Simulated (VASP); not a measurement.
# Relaxed cell of CdO (Monteponite): a test of cutoff and mesh, part 2 of 2

Aim: test the relaxed volume of CdO (Monteponite) against cutoff and mesh. The starting structure is a measured crystal structure from the Crystallography Open Database. The first relaxation on each setting starts from this cell expanded by 3 % in volume.

VASP 6.6.1.

Results so far: reference 13.04 Å³ an atom; a cutoff of 400 eV 12.65 Å³ an atom; a 7×7×7 mesh 13.04 Å³ an atom.

### 5. Relaxation with a cutoff of 680 eV

Level of this step: PBEsol; plane waves and PAW (Cd, O) (VASP).

Against step 2 the input has ENCUT = 680. This run starts from the cell of an earlier relaxation, which isn't shown; the restart sets up the plane waves anew.

The input, INCAR:

```
SYSTEM = CdO
PREC = Accurate
ENCUT = 680
EDIFF = 1E-06
NELM = 100
ISMEAR = 0
SIGMA = 0.05
LREAL = .FALSE.
ALGO = Normal
GGA = PS
NBANDS = 15
LORBIT = 11
LWAVE = .FALSE.
LCHARG = .FALSE.
KPAR = 4
IBRION = 2
NSW = 50
ISIF = 3
EDIFFG = -0.006
```

The input, POSCAR:

```
CdO
1.0
    0.0000000000      2.3526086784      2.3526086784
    2.3526086784      0.0000000000      2.3526086784
    2.3526086784      2.3526086784      0.0000000000
Cd O
1 1
Direct
    0.0000000000      0.0000000000      0.0000000000
    0.5000000000      0.5000000000      0.5000000000
```

The input, KPOINTS:

```
Automatic mesh
0
Gamma
12 12 12
0 0 0
```

PAW data sets: Cd and O (PBE family, release 64).

Launch:

```bash
$ mpirun -np 4 vasp_std
```

The log of the run:

```text
[... set-up lines as in an earlier step ...]
 entering main loop
       N       E                     dE             d eps       ncg     rms          rms(c)
DAV:   1     0.134526279124E+03    0.13453E+03   -0.12321E+04  2224   0.153E+03
DAV:   2    -0.577582370361E+01   -0.14030E+03   -0.12798E+03  2405   0.333E+02
DAV:   3    -0.100659103950E+02   -0.42901E+01   -0.42788E+01  2566   0.639E+01
DAV:   4    -0.100773609831E+02   -0.11451E-01   -0.11450E-01  2629   0.323E+00
[...]
DAV:  11    -0.850722960431E+01   -0.22522E-04   -0.43854E-05  2692   0.706E-02    0.120E-02
DAV:  12    -0.850722727642E+01    0.23279E-05   -0.62344E-06  2419   0.333E-02    0.367E-03
DAV:  13    -0.850722719398E+01    0.82442E-07   -0.32796E-07  1360   0.675E-03
   1 F= -.85072272E+01 E0= -.85071842E+01  d E =-.850723E+01
[...]
reached required accuracy - stopping structural energy minimisation
```

The job ended after 8.4 s (4 MPI ranks of Intel Xeon 6975P-C (Granite Rapids), shared host; peak memory 0.71 GiB; 30 s of CPU time).

From OUTCAR (step 5):

```text
  Total       -0.0082847     -0.0082847     -0.0082847      0.0000000     -0.0000000     -0.0000000
  in kB       -0.5096934     -0.5096934     -0.5096934      0.0000000     -0.0000000     -0.0000000
  external PRESSURE =      -0.5096934 kB  Pullay stress =       0.0000000 kB

 POSITION                                       TOTAL-FORCE (eV/Angst)
 -----------------------------------------------------------------------------------
      0.00000      0.00000      0.00000         0.000000      0.000000      0.000000
      2.35261      2.35261      2.35261        -0.000000     -0.000000     -0.000000
 -----------------------------------------------------------------------------------
    total drift:                                0.000000      0.000000      0.000000

  FREE ENERGIE OF THE ION-ELECTRON SYSTEM (eV)
  ---------------------------------------------------
  free  energy   TOTEN  =        -8.5072271940 eV

  energy  without entropy=       -8.5071411954  energy(sigma->0) =       -8.50718419

[... 2 parts as in an earlier step ...]

[... 2 further parts left out ...]
[key lines of the parts left out:]
E-fermi :   1.8944
```

With a cutoff of 680 eV the cell ends at 13.021 Å³ an atom, -0.12 % from the reference.

### 6. Relaxation with an 18×18×18 mesh

Against step 2 the input has an 18×18×18 mesh. This run starts from the cell of an earlier relaxation, which isn't shown; the restart sets up the plane waves anew.

INCAR, as its differences from that of step 5:

```diff
@@ -2,3 +2,3 @@
 PREC = Accurate
-ENCUT = 680
+ENCUT = 520
 EDIFF = 1E-06
```

The input, POSCAR:

```
CdO
1.0
    0.0000000000      2.3536332541      2.3536332541
    2.3536332541      0.0000000000      2.3536332541
    2.3536332541      2.3536332541      0.0000000000
Cd O
1 1
Direct
    0.0000000000      0.0000000000      0.0000000000
    0.5000000000      0.5000000000      0.5000000000
```

The input, KPOINTS:

```
Automatic mesh
0
Gamma
18 18 18
0 0 0
```

Launch:

```bash
$ mpirun -np 4 vasp_std
```

The log of the run:

```text
[... set-up lines as in an earlier step ...]
 entering main loop
       N       E                     dE             d eps       ncg     rms          rms(c)
DAV:   1     0.113059280694E+03    0.11306E+03   -0.10548E+04  6202   0.123E+03
DAV:   2    -0.659357401603E+01   -0.11965E+03   -0.10962E+03  6620   0.297E+02
DAV:   3    -0.100666261198E+02   -0.34731E+01   -0.34665E+01  6998   0.561E+01
DAV:   4    -0.100751580612E+02   -0.85319E-02   -0.85318E-02  7159   0.271E+00
[...]
DAV:  11    -0.850389418711E+01   -0.23644E-04   -0.45042E-05  7159   0.688E-02    0.123E-02
DAV:  12    -0.850389176868E+01    0.24184E-05   -0.64532E-06  6699   0.333E-02    0.357E-03
DAV:  13    -0.850389167217E+01    0.96506E-07   -0.33531E-07  3527   0.660E-03
   1 F= -.85038917E+01 E0= -.85037891E+01  d E =-.850389E+01
[...]
reached required accuracy - stopping structural energy minimisation
```

Elapsed: 21 s, on 4 MPI ranks; peak memory 0.83 GiB; 76 s of CPU time.

Parts of OUTCAR (step 6):

```text
  Total       -0.0042941     -0.0042941     -0.0042941      0.0000000      0.0000000     -0.0000000
  in kB       -0.2638347     -0.2638347     -0.2638347      0.0000000      0.0000000     -0.0000000
  external PRESSURE =      -0.2638347 kB  Pullay stress =       0.0000000 kB

 POSITION                                       TOTAL-FORCE (eV/Angst)
 -----------------------------------------------------------------------------------
      0.00000      0.00000      0.00000        -0.000000      0.000000     -0.000000
      2.35363      2.35363      2.35363         0.000000      0.000000      0.000000
 -----------------------------------------------------------------------------------
    total drift:                                0.000000      0.000000      0.000000

  FREE ENERGIE OF THE ION-ELECTRON SYSTEM (eV)
  ---------------------------------------------------
  free  energy   TOTEN  =        -8.5038916722 eV

  energy  without entropy=       -8.5036865484  energy(sigma->0) =       -8.50378911

[... 1 part as in an earlier step ...]

[... 3 further parts left out ...]
[key lines of the parts left out:]
E-fermi :   1.8552
```

With an 18×18×18 mesh the cell ends at 13.038 Å³ an atom, +0.01 % from the reference.

### 7. All runs side by side

| run | volume (Å³/atom) | change (%) | pressure left (GPa) | core minutes |
| --- | --- | --- | --- | --- |
| reference | 13.037 | - | -0.03 | 1.73 |
| a cutoff of 400 eV | 12.65 | -2.97 | 0.02 | 1.44 |
| a 7×7×7 mesh | 13.04 | 0.02 | -0.03 | 0.8 |
| a cutoff of 680 eV | 13.021 | -0.12 | -0.05 | 1.96 |
| an 18×18×18 mesh | 13.038 | 0.01 | -0.03 | 3.4 |

Core minutes are wall time times ranks, summed over the relaxations behind a row (those for a bulk modulus apart), on shared hosts.

### 8. What came out

| Property | Result |
| --- | --- |
| volume of the reference | 13.04 Å³/atom |
| volume against the reference, a cutoff of 400 eV | -2.97 % |
| volume against the reference, a 7×7×7 mesh | +0.02 % |
| volume against the reference, a cutoff of 680 eV | -0.12 % |
| volume against the reference, an 18×18×18 mesh | +0.01 % |

In words: The volume moves most with a cutoff of 400 eV: -2.97 % against the reference (520 eV, 12×12×12 mesh). On finer settings it changes by -0.12 % with a cutoff of 680 eV and +0.01 % with an 18×18×18 mesh. The relaxations stop with up to 0.05 GPa left, which at a bulk modulus of 50 GPa, to name a scale, is 0.10 % of the volume. That understates it: a restart alone still moved the volume by up to 0.7 %. A cell that shrinks at the lower cutoff is the usual mark of Pulay stress, the error that a plane-wave basis makes when it is kept while the volume changes. Further runs on this material are not shown.

[Lines on the potential files, build, host, timing and source positions are cut from VASP's logs without a mark.]

[Logs are printed without paths, hosts, clocks, repeated set-up lines and the standing remarks that a program may print on its own settings, such as how far it seeks lower states.]

[Hosts, paths, dates, database ids (printed as entryN), source tags and the programs' standing remarks are cut or masked in the printed files.]
